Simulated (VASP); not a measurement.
# Band gap of AgI: cutoff, mesh and cell

How far does the LDA gap of AgI depend on cutoff, mesh and cell? The starting structure is a measured crystal structure from the Crystallography Open Database. Cell and atoms stay as given unless a step says otherwise.

Program: VASP 6.6.1. Level of theory: Kohn-Sham DFT with plane waves and PAW; LDA. Results are calculated unless marked as measured.

The database entry behind the starting cell differs from later determinations by our own check (about 0.3 % short), so it need not match the best structure at ambient conditions.

### Step 1. Set-up

Symmetry: F-43m, No. 216, cubic system. The conventional cell has a = 6.473 Å, b = 6.473 Å, c = 6.473 Å, α = 90.00°, β = 90.00°, γ = 90.00°. Nearest to I lie 4 Ag at 2.80 Å. Ag has 4 I at 2.80 Å nearest. Farther neighbours and most contacts between anions are not listed.

### Step 2. Reference bands

File INCAR:

```
SYSTEM = AgI
PREC = Accurate
ENCUT = 350
EDIFF = 1E-06
NELM = 100
ISMEAR = 0
SIGMA = 0.03
LREAL = .FALSE.
ALGO = Normal
GGA = CA
NBANDS = 21
LORBIT = 11
LWAVE = .FALSE.
LCHARG = .FALSE.
KPAR = 4
```

File POSCAR:

```
AgI
1.0
    0.0000000000      3.2365000000      3.2365000000
    3.2365000000      0.0000000000      3.2365000000
    3.2365000000      3.2365000000      0.0000000000
I Ag
1 1
Direct
    0.7500000000      0.7500000000      0.7500000000
    0.0000000000      0.0000000000      0.0000000000
```

File KPOINTS:

```
Automatic mesh
0
Gamma
6 6 6
0 0 0
```

File KPOINTS_OPT:

```
Line mode
10
Line-mode
Reciprocal
  0.00000000   0.00000000   0.00000000 GAMMA
  0.50000000   0.00000000   0.50000000 X

  0.50000000   0.00000000   0.50000000 X
  0.50000000   0.25000000   0.75000000 W

  0.50000000   0.25000000   0.75000000 W
  0.37500000   0.37500000   0.75000000 K

  0.37500000   0.37500000   0.75000000 K
  0.00000000   0.00000000   0.00000000 GAMMA

  0.00000000   0.00000000   0.00000000 GAMMA
  0.50000000   0.50000000   0.50000000 L

  0.50000000   0.50000000   0.50000000 L
  0.62500000   0.25000000   0.62500000 U

  0.62500000   0.25000000   0.62500000 U
  0.50000000   0.25000000   0.75000000 W

  0.50000000   0.25000000   0.75000000 W
  0.50000000   0.50000000   0.50000000 L

  0.50000000   0.50000000   0.50000000 L
  0.37500000   0.37500000   0.75000000 K

  0.62500000   0.25000000   0.62500000 U
  0.50000000   0.00000000   0.50000000 X
```

Potentials, in the order of the species: I and Ag (LDA family, release 64).

Run with:

```console
mpirun -np 4 vasp_std
```

What it wrote:

```text
[banner, memory and clock lines left out]
running    4 mpi-ranks, on    1 nodes
 distrk:  each k-point on    1 cores,    4 groups
 distr:  one band on    1 cores,    1 groups

 POSCAR found type information on POSCAR I Ag
 POSCAR found :  2 types and       2 ions
 LDA part: xc-table for (Slater(with rela. corr.)+CA(PZ))
 , standard interpolation
 POSCAR, INCAR and KPOINTS ok, starting setup
 FFT: planning ... GRIDC
 FFT: planning ... GRID_SOFT
 FFT: planning ... GRID
 WAVECAR not read
 entering main loop
       N       E                     dE             d eps       ncg     rms          rms(c)
DAV:   1     0.703024968683E+02    0.70302E+02   -0.59595E+03   720   0.519E+02
DAV:   2    -0.354252461036E+01   -0.73845E+02   -0.69308E+02   767   0.139E+02
DAV:   3    -0.616361767339E+01   -0.26211E+01   -0.26059E+01   831   0.260E+01
DAV:   4    -0.620434256976E+01   -0.40725E-01   -0.40720E-01   895   0.316E+00
DAV:   5    -0.620457671457E+01   -0.23414E-03   -0.23414E-03   828   0.191E-01    0.548E+00
DAV:   6    -0.610408503398E+01    0.10049E+00   -0.21947E-01   752   0.559E+00    0.401E+00
DAV:   7    -0.609811284818E+01    0.59722E-02   -0.21585E-02   787   0.693E-01    0.180E+00
DAV:   8    -0.609596706111E+01    0.21458E-02   -0.12687E-03   786   0.201E-01    0.130E-01
DAV:   9    -0.609594932245E+01    0.17739E-04   -0.78073E-05   920   0.926E-02    0.437E-02
DAV:  10    -0.609595739863E+01   -0.80762E-05   -0.85508E-06   752   0.196E-02    0.944E-03
DAV:  11    -0.609595701613E+01    0.38251E-06   -0.42538E-07   591   0.593E-03
   1 F= -.60959570E+01 E0= -.60959570E+01  d E =-.176798E-26
 Start KPOINTS_OPT (optional k-point list driver)
k-point batch [1-16\100]
       N       E                     dE             ncg
DAV:   1     0.984248984739E+03   -0.43180E+04      704
DAV:   2    -0.233465947204E+03   -0.12177E+04      767
DAV:   3    -0.276694459115E+03   -0.43229E+02      830
DAV:   4    -0.277387699484E+03   -0.69324E+00      893
DAV:   5    -0.277390486329E+03   -0.27868E-02      864
DAV:   6    -0.277390557863E+03   -0.71534E-04      880
DAV:   7    -0.277390559917E+03   -0.20548E-05      731
DAV:   8    -0.277390560011E+03   -0.93908E-07      554
[...]
k-point batch [97-100\100]
       N       E                     dE             ncg
DAV:   1     0.578341615992E+04   -0.16580E+04      176
DAV:   2     0.547797132110E+04   -0.30544E+03      188
DAV:   3     0.546763776877E+04   -0.10334E+02      208
DAV:   4     0.546745690710E+04   -0.18086E+00      225
DAV:   5     0.546745638502E+04   -0.52208E-03      208
DAV:   6     0.546745637480E+04   -0.10220E-04      215
DAV:   7     0.546745637465E+04   -0.15208E-06      192
```

Run time: 30 s. Hardware: 4 MPI ranks of AMD EPYC 7R43, shared host; peak memory 0.46 GiB; 1.9 min of CPU time.

The logs omit lines about the potential files and the build; timing stands in the text.

Parts of OUTCAR (step 2):

```text
ion  position               nearest neighbor table
   1  0.750  0.750  0.750-   2 2.80   2 2.80   2 2.80   2 2.80
   2  0.000  0.000  0.000-   1 2.80   1 2.80   1 2.80   1 2.80

  LATTYP: Found a face centered cubic cell.
 ALAT       =     6.4730000000

 Subroutine GETGRP returns: Found 24 space group operations
 (whereof 24 operations were pure point group operations)

The static configuration has the point symmetry T_d .

 Found     16 irreducible k-points:

   k-points           NKPTS =     16   k-points in BZ     NKDIM =     16   number of bands    NBANDS=     21

   dimension x,y,z NGX =    28 NGY =   28 NGZ =   28
   dimension x,y,z NGXF=    56 NGYF=   56 NGZF=   56

   ENCUT  =  350.0 eV  25.72 Ry    5.07 a.u.   6.98  6.98  6.98*2*pi/ulx,y,z

   NELECT =      18.0000    total number of electrons

 k-points in reciprocal lattice and weights: Automatic mesh
   0.00000000  0.00000000  0.00000000       0.005
   0.16666667  0.00000000  0.00000000       0.037
   0.33333333  0.00000000  0.00000000       0.037
   0.50000000  0.00000000  0.00000000       0.019
   0.16666667  0.16666667  0.00000000       0.028
   0.33333333  0.16666667  0.00000000       0.111
   0.50000000  0.16666667  0.00000000       0.111
  -0.33333333  0.16666667  0.00000000       0.111
  -0.16666667  0.16666667  0.00000000       0.056
[...]
-0.33333333  0.33333333  0.16666667       0.111
  -0.33333333  0.50000000  0.16666667       0.056

 average (electrostatic) potential at core
       1 -93.3987       2 -75.0380

 E-fermi :   3.2428

 k-point     1 :       0.0000    0.0000    0.0000
  band No.  band energies     occupation
    ...
      5      -0.1402      2.00000
      6      -0.1402      2.00000
      7       3.0239      2.00000
      8       3.0239      2.00000
      9       3.0239      2.00000
     10       4.1086      0.00000
     11       8.6356      0.00000
     12       8.6356      0.00000
     13       8.6356      0.00000
     14      11.6720      0.00000
    ...

 k-point     2 :       0.1667    0.0000    0.0000
  band No.  band energies     occupation
    ...
      5      -0.1461      2.00000
      6      -0.1461      2.00000
      7       1.9308      2.00000
      8       2.8299      2.00000
      9       2.8299      2.00000
     10       5.0468      0.00000
     11       8.3524      0.00000
     12       8.9183      0.00000
     13       8.9183      0.00000
     14      12.2406      0.00000
    ...

 k-point     3 :       0.3333    0.0000    0.0000
  band No.  band energies     occupation
    ...
      5      -0.1337      2.00000
      6      -0.1337      2.00000
      7       0.6272      2.00000
      8       2.4602      2.00000
      9       2.4602      2.00000
     10       5.5706      0.00000
     11       9.1141      0.00000
     12       9.1626      0.00000
     13       9.1626      0.00000
     14      11.8950      0.00000
    ...

  Total       -0.9786522     -0.9786522     -0.9786522      0.0000000      0.0000000      0.0000000
  in kB      -23.1250201    -23.1250201    -23.1250201      0.0000000      0.0000000      0.0000000
  external PRESSURE =     -23.1250201 kB  Pullay stress =       0.0000000 kB

  energy-cutoff  :      350.00
  volume of cell :       67.80
      direct lattice vectors                 reciprocal lattice vectors
     0.000000000  3.236500000  3.236500000    -0.154487873  0.154487873  0.154487873
     3.236500000  0.000000000  3.236500000     0.154487873 -0.154487873  0.154487873
     3.236500000  3.236500000  0.000000000     0.154487873  0.154487873 -0.154487873

 POSITION                                       TOTAL-FORCE (eV/Angst)
 -----------------------------------------------------------------------------------
      4.85475      4.85475      4.85475         0.000000      0.000000      0.000000
      0.00000      0.00000      0.00000        -0.000000     -0.000000     -0.000000
 -----------------------------------------------------------------------------------
    total drift:                               -0.000001     -0.000001     -0.000000

  FREE ENERGIE OF THE ION-ELECTRON SYSTEM (eV)
  ---------------------------------------------------
  free  energy   TOTEN  =        -6.0959570161 eV

  energy  without entropy=       -6.0959570161  energy(sigma->0) =       -6.09595702

 total charge
# of ion       s       p       d       tot
------------------------------------------
    1        1.503   2.743   0.036   4.283
    2        0.320   0.236   9.276   9.832
--------------------------------------------------
tot          1.823   2.980   9.312  14.115

[... 3 further parts left out ...]
```

Spin-orbit coupling is off here; with elements this heavy it can split and shift levels by tenths of an eV. At this level the cell is under a tension of 2.3 GPa, so at these settings it is away from equilibrium.

The reference gap is 1.084 eV.

### Step 3. Bands with cell and atoms relaxed by LDA

Against step 2 the input has another starting structure. The cell comes from a relaxation at this level, not shown (64.06 Å³).

INCAR is that of step 2.

File POSCAR:

```
AgI
1.0
    0.0000000000      3.1757649044      3.1757649044
    3.1757649044      0.0000000000      3.1757649044
    3.1757649044      3.1757649044      0.0000000000
I Ag
1 1
Direct
    0.7500000000      0.7500000000      0.7500000000
    0.0000000000      0.0000000000      0.0000000000
```

KPOINTS is that of step 2.

KPOINTS_OPT is that of step 2.

Run with:

```console
mpirun -np 4 vasp_std
```

What it wrote:

```text
[... set-up lines as in an earlier step ...]
 entering main loop
       N       E                     dE             d eps       ncg     rms          rms(c)
DAV:   1     0.739042218253E+02    0.73904E+02   -0.61604E+03   712   0.523E+02
DAV:   2    -0.342099142524E+01   -0.77325E+02   -0.72621E+02   790   0.143E+02
DAV:   3    -0.620064260575E+01   -0.27797E+01   -0.27653E+01   797   0.269E+01
DAV:   4    -0.624380200346E+01   -0.43159E-01   -0.43155E-01   917   0.332E+00
[...]
DAV:   9    -0.612151675297E+01    0.18679E-04   -0.77850E-05   910   0.917E-02    0.443E-02
DAV:  10    -0.612152457303E+01   -0.78201E-05   -0.88610E-06   752   0.193E-02    0.104E-02
DAV:  11    -0.612152411186E+01    0.46117E-06   -0.44230E-07   628   0.604E-03
   1 F= -.61215241E+01 E0= -.61215241E+01  d E =-.174000E-22
 Start KPOINTS_OPT (optional k-point list driver)
k-point batch [1-16\100]
       N       E                     dE             ncg
DAV:   1     0.107135758707E+04   -0.42225E+04      720
DAV:   2    -0.117496083660E+03   -0.11889E+04      762
DAV:   3    -0.157454950740E+03   -0.39959E+02      813
DAV:   4    -0.158104015110E+03   -0.64906E+00      920
DAV:   5    -0.158109703843E+03   -0.56887E-02      857
DAV:   6    -0.158109893912E+03   -0.19007E-03      877
DAV:   7    -0.158109901319E+03   -0.74061E-05      727
DAV:   8    -0.158109901636E+03   -0.31728E-06      613
[...]
k-point batch [97-100\100]
       N       E                     dE             ncg
DAV:   1     0.577644725300E+04   -0.16689E+04      168
DAV:   2     0.546437678788E+04   -0.31207E+03      188
DAV:   3     0.545381518069E+04   -0.10562E+02      211
DAV:   4     0.545363209922E+04   -0.18308E+00      230
DAV:   5     0.545363160602E+04   -0.49320E-03      214
DAV:   6     0.545363159935E+04   -0.66680E-05      243
DAV:   7     0.545363159930E+04   -0.51339E-07      166
```

Wall time 30 s (4 MPI ranks); peak memory 0.49 GiB.

OUTCAR, selected parts (step 3):

```text
  Total       -0.1273331     -0.1273331     -0.1273331      0.0000000      0.0000000     -0.0000000
  in kB       -3.1847623     -3.1847623     -3.1847623      0.0000000      0.0000000     -0.0000000
  external PRESSURE =      -3.1847623 kB  Pullay stress =       0.0000000 kB

 POSITION                                       TOTAL-FORCE (eV/Angst)
 -----------------------------------------------------------------------------------
      4.76365      4.76365      4.76365         0.000000      0.000000      0.000000
      0.00000      0.00000      0.00000        -0.000000     -0.000000     -0.000000
 -----------------------------------------------------------------------------------
    total drift:                               -0.000001     -0.000001     -0.000001

  FREE ENERGIE OF THE ION-ELECTRON SYSTEM (eV)
  ---------------------------------------------------
  free  energy   TOTEN  =        -6.1215241119 eV

  energy  without entropy=       -6.1215241119  energy(sigma->0) =       -6.12152411

[... 1 part as in an earlier step ...]

[... 2 further parts left out ...]
[key lines of the parts left out:]
E-fermi :   3.8956
```

With cell and atoms relaxed by LDA the gap is 1.089 eV, +0.004 eV from the reference.

### Step 4. Bands with no band path

Against step 2 the input has no band path (also changed: NBANDS).

INCAR, as its differences from that of step 3:

```diff
@@ -10,3 +10,3 @@
 GGA = CA
-NBANDS = 21
+NBANDS = 15
 LORBIT = 11
```

File POSCAR:

```
AgI
1.0
    0.0000000000      3.2365000000      3.2365000000
    3.2365000000      0.0000000000      3.2365000000
    3.2365000000      3.2365000000      0.0000000000
I Ag
1 1
Direct
    0.7500000000      0.7500000000      0.7500000000
    0.0000000000      0.0000000000      0.0000000000
```

KPOINTS is that of step 3.

Run with:

```console
mpirun -np 4 vasp_std
```

What it wrote:

```text
[... set-up lines as in an earlier step ...]
 entering main loop
       N       E                     dE             d eps       ncg     rms          rms(c)
DAV:   1     0.665746892571E+02    0.66575E+02   -0.62771E+03   528   0.719E+02
DAV:   2    -0.396961335043E+01   -0.70544E+02   -0.66572E+02   599   0.169E+02
DAV:   3    -0.616636057276E+01   -0.21967E+01   -0.21934E+01   571   0.312E+01
DAV:   4    -0.620450602664E+01   -0.38145E-01   -0.38144E-01   755   0.384E+00
[...]
DAV:  10    -0.609595434618E+01   -0.56905E-05   -0.11041E-05   627   0.280E-02    0.181E-02
DAV:  11    -0.609595706118E+01   -0.27150E-05   -0.19934E-06   543   0.101E-02    0.248E-03
DAV:  12    -0.609595699793E+01    0.63248E-07   -0.28191E-07   310   0.599E-03
   1 F= -.60959570E+01 E0= -.60959570E+01  d E =-.625078E-21
```

Wall time 5.8 s (4 MPI ranks); peak memory 0.38 GiB; 19 s of CPU time.

OUTCAR, selected parts (step 4):

```text
  Total       -0.9802080     -0.9802080     -0.9802080      0.0000000      0.0000000     -0.0000000
  in kB      -23.1617827    -23.1617827    -23.1617827      0.0000000      0.0000000     -0.0000000
  external PRESSURE =     -23.1617827 kB  Pullay stress =       0.0000000 kB

  FREE ENERGIE OF THE ION-ELECTRON SYSTEM (eV)
  ---------------------------------------------------
  free  energy   TOTEN  =        -6.0959569979 eV

  energy  without entropy=       -6.0959569979  energy(sigma->0) =       -6.09595700

[... 2 parts as in an earlier step ...]

[... 2 further parts left out ...]
[key lines of the parts left out:]
E-fermi :   3.2150
```

With no band path the gap is 1.085 eV, +0.000 eV from the reference, read on the mesh alone.

### Step 5. Bands with a cutoff of 500 eV

Against step 2 the input has ENCUT = 500.

INCAR, as its differences from that of step 4:

```diff
@@ -2,3 +2,3 @@
 PREC = Accurate
-ENCUT = 350
+ENCUT = 500
 EDIFF = 1E-06
@@ -10,3 +10,3 @@
 GGA = CA
-NBANDS = 15
+NBANDS = 21
 LORBIT = 11
```

POSCAR is that of step 4.

KPOINTS is that of step 4.

KPOINTS_OPT is that of step 3.

Run with:

```console
mpirun -np 4 vasp_std
```

What it wrote:

```text
[... set-up lines as in an earlier step ...]
 entering main loop
       N       E                     dE             d eps       ncg     rms          rms(c)
DAV:   1     0.926980378054E+02    0.92698E+02   -0.72708E+03   680   0.695E+02
DAV:   2    -0.225563249379E+01   -0.94954E+02   -0.87340E+02   760   0.165E+02
DAV:   3    -0.614708630227E+01   -0.38915E+01   -0.38634E+01   820   0.333E+01
DAV:   4    -0.620471067135E+01   -0.57624E-01   -0.57614E-01   853   0.395E+00
[...]
DAV:   9    -0.609616341871E+01    0.19640E-04   -0.90124E-05   915   0.102E-01    0.459E-02
DAV:  10    -0.609617148271E+01   -0.80640E-05   -0.85691E-06   762   0.201E-02    0.761E-03
DAV:  11    -0.609617126117E+01    0.22154E-06   -0.38684E-07   564   0.566E-03
   1 F= -.60961713E+01 E0= -.60961713E+01  d E =-.994547E-27
 Start KPOINTS_OPT (optional k-point list driver)
k-point batch [1-16\100]
       N       E                     dE             ncg
DAV:   1     0.130794226373E+04   -0.52448E+04      672
DAV:   2    -0.216270172967E+03   -0.15242E+04      762
DAV:   3    -0.276981904461E+03   -0.60712E+02      818
DAV:   4    -0.277890794683E+03   -0.90889E+00      895
DAV:   5    -0.277893818325E+03   -0.30236E-02      851
DAV:   6    -0.277893880108E+03   -0.61783E-04      897
DAV:   7    -0.277893881046E+03   -0.93861E-06      758
[...]
k-point batch [97-100\100]
       N       E                     dE             ncg
DAV:   1     0.699970069902E+04   -0.20649E+04      168
DAV:   2     0.663124612847E+04   -0.36845E+03      188
DAV:   3     0.661803637499E+04   -0.13210E+02      198
DAV:   4     0.661783070306E+04   -0.20567E+00      230
DAV:   5     0.661783009064E+04   -0.61242E-03      208
DAV:   6     0.661783007793E+04   -0.12708E-04      230
DAV:   7     0.661783007778E+04   -0.14851E-06      179
```

Elapsed: 44 s, on 4 MPI ranks; peak memory 0.69 GiB.

(Continued in part 2 of 2.)

[Lines on the potential files, build, host, timing and source positions are cut from VASP's logs without a mark.]

[Logs are printed without paths, hosts, clocks, repeated set-up lines and the standing remarks that a program may print on its own settings, such as how far it seeks lower states.]

[Hosts, paths, dates, database ids (printed as entryN), source tags and the programs' standing remarks are cut or masked in the printed files.]
